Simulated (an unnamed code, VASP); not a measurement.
**Al2PH3O7 in two plane-wave programs**

Wanted: the spread between two codes on one cell, functional and k mesh. Of the first pair: The structure shown is the start of the unnamed-code relaxation below; VASP solves that cell, so the two are compared at the walk's first step.

Method: plane waves, with VASP 6.6.1 beside it; PBE with D3(BJ), in the unnamed code.

## 1. The structure

The structure is monoclinic, space group C2/m (No. 12). Conventional cell: a = 13.273 Å, b = 8.128 Å, c = 5.161 Å, α = 90.00°, β = 112.26°, γ = 90.00°. P has 4 O at 1.54 to 1.55 Å nearest. Nearest to Al lie 5 O at 1.78 to 2.08 Å. Al has 6 O at 1.85 to 2.01 Å nearest. Nearest to O lie 1 H at 0.98 Å and 2 Al at 1.79 to 1.88 Å. Nearest to O lie 1 H at 0.98 Å and 3 Al at 2.01 to 2.08 Å. Nearest to O lie 1 P at 1.54 Å and 1 Al at 1.85 Å. Farther neighbours and most contacts between anions are not listed.

## 2. The unnamed code: relaxation, PBE with D3(BJ)

The unnamed code runs on its default PAW (the set named soft_2) files.

The two programs are compared at the cell with which this relaxation starts, whose forces are those of its first step.

input.yaml

```yaml
crystal:
  lattice:
    - [6.636684, -4.064145, 0.0]
    - [6.636684, 4.064145, 0.0]
    - [-1.955083, 0.0, 4.776069]
  atoms:
    - { symbol: P, position: [0.352455, 0.352455, 0.628316] }
    - { symbol: P, position: [0.647545, 0.647545, 0.371684] }
    - { symbol: Al, position: [0.189434, 0.189434, 0.980906] }
    - { symbol: Al, position: [0.810566, 0.810566, 0.019094] }
    - { symbol: Al, position: [0.80098, 0.19902, 0.0] }
    - { symbol: Al, position: [0.19902, 0.80098, 0.0] }
    - { symbol: O, position: [0.287923, 0.927876, 0.847769] }
    - { symbol: O, position: [0.927876, 0.287923, 0.847769] }
    - { symbol: O, position: [0.712077, 0.072124, 0.152231] }
    - { symbol: O, position: [0.072124, 0.712077, 0.152231] }
    - { symbol: O, position: [0.084772, 0.084772, 0.195632] }
    - { symbol: O, position: [0.915228, 0.915228, 0.804368] }
    - { symbol: O, position: [0.578437, 0.264769, 0.716695] }
    - { symbol: O, position: [0.264769, 0.578437, 0.716695] }
    - { symbol: O, position: [0.421563, 0.735231, 0.283305] }
    - { symbol: O, position: [0.735231, 0.421563, 0.283305] }
    - { symbol: O, position: [0.303855, 0.303855, 0.303376] }
    - { symbol: O, position: [0.696145, 0.696145, 0.696624] }
    - { symbol: O, position: [0.257776, 0.257776, 0.733372] }
    - { symbol: O, position: [0.742224, 0.742224, 0.266628] }
    - { symbol: H, position: [0.36435, 0.858444, 0.701373] }
    - { symbol: H, position: [0.858444, 0.36435, 0.701373] }
    - { symbol: H, position: [0.63565, 0.141556, 0.298627] }
    - { symbol: H, position: [0.141556, 0.63565, 0.298627] }
    - { symbol: H, position: [0.125987, 0.125987, 0.397546] }
    - { symbol: H, position: [0.874013, 0.874013, 0.602454] }
kpoints:
  mp_grid: { grid: [2, 2, 3] }
scf:
  occupations: { method: fermi_dirac, width: 0.05 }
hamiltonian:
  xc: pbe
  dispersion: d3bj
output:
  forces: true
  stress: true
relax:
  f_tol: 0.02
  max_steps: 150
  escape_saddle: false
  cell: { stress_tol: 0.1, fix: [] }
```

Command:

```console
$ dft run input.yaml --threads 4 --pin off --max-ram 16384MiB --backend cpu --events-out ev --progress --plain --runs-dir out
```

Numbers of over 12 decimals in the logs are rounded to 6 here.

What it wrote:

```text
Engine: dft, aarch64-unknown-linux-gnu
Pseudopotentials: kind: paw
Pseudopotential: P, paw, valence charge 5, recommended cutoff 420 eV (normal), P.paw
Pseudopotential: Al, paw, valence charge 3, recommended cutoff 420 eV (normal), Al.paw
Pseudopotential: O, paw, valence charge 6, recommended cutoff 420 eV (normal), O.paw
Pseudopotential: H, paw, valence charge 1, recommended cutoff 420 eV (normal), H.paw
Functional definition: PBE
  parameter kappa = 0.804
  parameter beta = 0.066725
  exchange = pbe_x(kappa = kappa, mu = beta*pi^2/3)
  correlation = pbe_c(beta = beta)
Crystal: 26 atoms, lattice volume = 257.645 Å³
Basis set: ecut = 420 eV, 5011 PW (Γ), exchange–correlation on 108×108×72 points (8 copies of the dense FFT grid, shifted against one another)
Bands: 82, of which v1, the nominal top of the filled ones, is band 56 counted from 1 (55 counted from 0)
Symmetry: 4 space group operations
Space group: C2/m (ITA 12), of the structure as read, at distance tolerance 6.4e-5 Å
k-points: 6 of 12
Non-local potential: P, projectors of the file, l = 0: 2, l = 1: 2, l = 2: 2
Non-local potential: Al, projectors of the file, l = 0: 2, l = 1: 2, l = 2: 1
Non-local potential: O, projectors of the file, l = 0: 2, l = 1: 2, l = 2: 1
Non-local potential: H, projectors of the file, l = 0: 2, l = 1: 1
PAW form: soft (Blöchl's): semilocal exchange-correlation on the pseudo side does not see the compensation charge
PAW one-centre angular grid: P, 110 points (default); XC on 64 Gauss nodes
PAW one-centre angular grid: Al, 110 points (default); XC on 64 Gauss nodes
PAW one-centre angular grid: O, 110 points (default); XC on 64 Gauss nodes
PAW one-centre angular grid: H, 110 points (default); XC on 64 Gauss nodes
Initial density: superposition of atomic densities (neutral atoms: chi_scale 0, normalization atom), corrected by the library's trained network
Initial wavefunctions: pseudopotential atomic-orbital guess
Functional: x = pbe(κ = 0.804, μ = 0.219515), c = pbe(β = 0.066725)
SCF iter   1: F=—  HF=-11725.252030 eV  |F-HF|=—  |Δ(HF+E_count)|=         —  Δρ=2.63e-3  dr2=1.79e-2  ethr=1.77e-3  ⟨swp⟩=7.2  Hψ=2640  notcnv=0  defer=50
preconditioner: auto → Resta (q_TF=auto, 2.375 Å⁻¹)  ε∞=3.0  [insulator: Δε(μ)=5.278 eV  Ē_g=17.381 eV  σ=0.050 eV  W_gap=1.00  n_scr=46 (ndim 8)  ℏωp=24.5 eV  f_vac=0.090  D(μ)=0.00/eV (n_scr^D=0)  ε∞_Penn≈3.0]
SCF iter   2: F=—  HF=-11725.250439 eV  |F-HF|=—  |Δ(HF+E_count)|=   1.59e-3  Δρ=1.31e-3  dr2=3.54e-3  ethr=1.60e-5  ⟨swp⟩=2.3  Hψ=926  notcnv=0  defer=112
SCF iter   3: F=—  HF=-11725.250025 eV  |F-HF|=—  |Δ(HF+E_count)|=   4.15e-4  Δρ=5.22e-4  dr2=8.09e-4  ethr=3.16e-6  ⟨swp⟩=2.3  Hψ=674  notcnv=0  defer=112
SCF iter   4: F=—  HF=-11725.249932 eV  |F-HF|=—  |Δ(HF+E_count)|=   9.30e-5  Δρ=1.23e-4  dr2=3.61e-5  ethr=7.22e-7  ⟨swp⟩=2.0  Hψ=618  notcnv=0  defer=112
SCF iter   5: F=—  HF=-11725.250419 eV  |F-HF|=—  |Δ(HF+E_count)|=   4.87e-4  Δρ=8.47e-5  dr2=1.43e-5  ethr=3.23e-8  ⟨swp⟩=3.0  Hψ=733  notcnv=0  defer=112
SCF iter   6: F=—  HF=-11725.250416 eV  |F-HF|=—  |Δ(HF+E_count)|=   2.69e-6  Δρ=1.88e-5  dr2=8.47e-7  ethr=1.28e-8  ⟨swp⟩=2.0  Hψ=665  notcnv=0  defer=112
SCF iter   7: F=—  HF=-11725.250416 eV  |F-HF|=—  |Δ(HF+E_count)|=   3.13e-7  Δρ=6.44e-6  dr2=1.18e-7  ethr=7.56e-10  ⟨swp⟩=3.0  Hψ=672  notcnv=0  defer=112
SCF iter   8: F=-11725.250416 eV  HF=-11725.250416 eV  |F-HF|=1.08e-8  |Δ(HF+E_count)|=   1.05e-7  Δρ=2.08e-6  dr2=1.25e-8  ethr=8.93e-11  ⟨swp⟩=5.0  Hψ=1506  notcnv=0
SCF 1 converged in 8 iterations: F = -11725.250416 eV  dr2 = 1.25e-8
  greatest PAW one-centre occupation: 0.863 electrons in one spin orbital (limit 2), on the O atom at site 15 (counted from 0), in its partial waves of l = 0
relax step   1: F+E_penalty+E_count = -11725.25041628 eV  Δ(F+E_penalty+E_count) = +0.000e0 eV  max|allowed force component| = 3.391e-1 eV/Å  Δτ_max = 0.0000 Å  P = -1.763 GPa  Ω = 257.645 Å³  (8 SCF iters, dr2 threshold 1.00e-7 eV, accepted)
[...]
relax step  12: F+E_penalty+E_count = -11725.36099494 eV  Δ(F+E_penalty+E_count) = +1.253e-3 eV  max|allowed force component| = 2.502e-2 eV/Å  Δτ_max = 0.0044 Å  P = +0.046 GPa  Ω = 249.407 Å³  energy of the carried Pulay correction = +3.004e-3 eV  (5 SCF iters, dr2 threshold 1.22e-7 eV, accepted)
[...]
relax step  13: F+E_penalty+E_count = -11725.36070896 eV  Δ(F+E_penalty+E_count) = +2.860e-4 eV  max|allowed force component| = 1.384e-2 eV/Å  Δτ_max = 0.0016 Å  P = -0.010 GPa  Ω = 249.471 Å³  energy of the carried Pulay correction = +2.715e-3 eV  (5 SCF iters, dr2 threshold 3.91e-8 eV, accepted)
[...]
relax step  14: F+E_penalty+E_count = -11725.35760570 eV  Δ(F+E_penalty+E_count) = +3.103e-3 eV  max|allowed force component| = 1.375e-2 eV/Å  Δτ_max = 0.0000 Å  P = -0.020 GPa  Ω = 249.471 Å³  stress off target by 3.81e-2 GPa  SCF on the basis re-selected at this cell (its energy is not comparable with the rows above)  (4 SCF iters)
basis re-selected at this cell: Δ(F+E_penalty+E_count) = +3.103e-3 eV, ΔP = -0.010 GPa vs the last step (what re-selecting the basis moved, of the pressure what is left beyond the Pulay correction that the steps carried, after the strain that the cell walked since its last selection, with what the two solves' SCF thresholds leave and, on support functions, any second-order correction that the steps lacked; it is no m [...]
SCF converged after 4 iterations
Free energy (F): -11725.357606 eV
Harris-Foulkes:  -11725.357606 eV  (|F-HF|=2.73e-11)
Internal energy: -11725.357606 eV  (E = F + TS)
E sigma→0 (E₀):  -11725.357606 eV
Fermi energy:    5.931418 eV
--- Per-component energies (eV) ---
  E_band       = -439.570505
  E_kinetic    = 2837.370079
  E_local      = -6583.802599  (includes V_loc(G=0)·N_el)
  E_nonlocal   = 781.001105
  E_hartree    = 2356.467082
  E_xc         = -1379.990906
  E_vxc        = -1640.064750  (∫ρ·V_xc dr)
  E_paw        = -5235.597413  (= ΣΔE_a)
  E_vpaw       = -547.037485  (= ΣTr[D̂ρ^β])
  E_aug_tail   = 0.028667  (compensation charges beyond the density's cutoff)
  E_ewald      = -4497.572832
  E_disp       = -3.260789  (pairwise vdW)
  E_smearing   = -0.000000  (= −TS)
  E_closure    = 0.000000  (closes the sum)
  Σ components = -11725.357606   (vs F -11725.357606, Δ=0.00e0)
--- Forces (eV/Å), atoms counted from 1 ---
  atom   1  P      0.00629084     0.00000000     0.00197649
  atom   2  P     -0.00629084    -0.00000000    -0.00197649
  atom   3  Al    -0.01375489    -0.00000000     0.00505641
  atom   4  Al     0.01375489     0.00000000    -0.00505641
  atom   5  Al    -0.00000000    -0.01138391     0.00000000
  atom   6  Al     0.00000000     0.01138391    -0.00000000
  atom   7  O      0.00220186    -0.00385011    -0.00191057
  atom   8  O      0.00220186     0.00385011    -0.00191057
  atom   9  O     -0.00220186     0.00385011     0.00191057
  atom  10  O     -0.00220186    -0.00385011     0.00191057
  atom  11  O      0.00414094     0.00000000    -0.00236517
  atom  12  O     -0.00414094     0.00000000     0.00236517
  atom  13  O     -0.00113612     0.00120721    -0.00140904
  atom  14  O     -0.00113612    -0.00120721    -0.00140904
  atom  15  O      0.00113612    -0.00120721     0.00140904
  atom  16  O      0.00113612     0.00120721     0.00140904
  atom  17  O     -0.00357487     0.00000000     0.00201631
  atom  18  O      0.00357487    -0.00000000    -0.00201631
  atom  19  O      0.00440019     0.00000000    -0.00015750
  atom  20  O     -0.00440019    -0.00000000     0.00015750
  atom  21  H      0.00037993     0.00157161     0.00025576
  atom  22  H      0.00037993    -0.00157161     0.00025576
  atom  23  H     -0.00037993    -0.00157161    -0.00025576
  atom  24  H     -0.00037993     0.00157161    -0.00025576
  atom  25  H      0.00003241     0.00000000    -0.00799034
  atom  26  H     -0.00003241    -0.00000000     0.00799034
  max |Σ_I F_I| component: 1.73e-18 eV/Å
--- Stress (GPa, compression-positive) ---
       -0.023520       0.000000       0.012091
        0.000000      -0.007999      -0.000000
        0.012095      -0.000000      -0.028097
  P = ⅓ Tr σ = -0.0199 GPa (-0.199 kbar)
--- Relaxed structure (12 steps of the walk, 10 accepted, 2 SCFs on fresh bases) ---
  F+E_penalty+E_count = -11725.35760570 eV   max|allowed force component| = 1.375e-2 eV/Å   (the final SCF, on the basis selected at the relaxed cell)
  cell:  # Å, volume = 249.4713 Å³
    - [6.604606, -4.025445, 0.012949]
    - [6.604606, 4.025445, 0.012949]
    - [-1.936314, 0, 4.687898]
  atoms:
    - { symbol: P, position: [0.350245, 0.350245, 0.616275] }
    - { symbol: P, position: [0.649755, 0.649755, 0.383725] }
    - { symbol: Al, position: [0.185876, 0.185876, 0.968352] }
    - { symbol: Al, position: [0.814124, 0.814124, 0.031648] }
    - { symbol: Al, position: [0.801003, 0.198997, -4.336808689942018e-19] }
    - { symbol: Al, position: [0.198997, 0.801003, -4.336808689942018e-19] }
    - { symbol: O, position: [0.287173, 0.922199, 0.834089] }
    - { symbol: O, position: [0.922199, 0.287173, 0.834089] }
    - { symbol: O, position: [0.712827, 0.077801, 0.165911] }
    - { symbol: O, position: [0.077801, 0.712827, 0.165911] }
    - { symbol: O, position: [0.087028, 0.087028, 0.194308] }
    - { symbol: O, position: [0.912972, 0.912972, 0.805692] }
    - { symbol: O, position: [0.577776, 0.260954, 0.710300] }
    - { symbol: O, position: [0.260954, 0.577776, 0.710300] }
    - { symbol: O, position: [0.422224, 0.739046, 0.289700] }
    - { symbol: O, position: [0.739046, 0.422224, 0.289700] }
    - { symbol: O, position: [0.304259, 0.304259, 0.286038] }
    - { symbol: O, position: [0.695741, 0.695741, 0.713962] }
    - { symbol: O, position: [0.252227, 0.252227, 0.712745] }
    - { symbol: O, position: [0.747773, 0.747773, 0.287255] }
    - { symbol: H, position: [0.351988, 0.852756, 0.671615] }
    - { symbol: H, position: [0.852756, 0.351988, 0.671615] }
    - { symbol: H, position: [0.648012, 0.147244, 0.328385] }
    - { symbol: H, position: [0.147244, 0.648012, 0.328385] }
    - { symbol: H, position: [0.134144, 0.134144, 0.398433] }
    - { symbol: H, position: [0.865856, 0.865856, 0.601567] }
```

Run time: 37 s. Hardware: 4 threads of Arm Neoverse V1, shared host; peak memory 0.83 GiB.

The column dr2 measures how far the density is from self-consistency, as an energy; F and HF (Harris–Foulkes) agree once it is small.

[end of part 1 of 3]

[Lines on the potential files, build, host, timing and source positions are cut from VASP's logs without a mark.]

[Logs are printed without paths, hosts, clocks, repeated set-up lines and the standing remarks that a program may print on its own settings, such as how far it seeks lower states.]

[Hosts, paths, dates, database ids (printed as entryN), source tags and the programs' standing remarks are cut or masked in the printed files.]

[VASP runs that did not converge can be left out without a line of their own.]
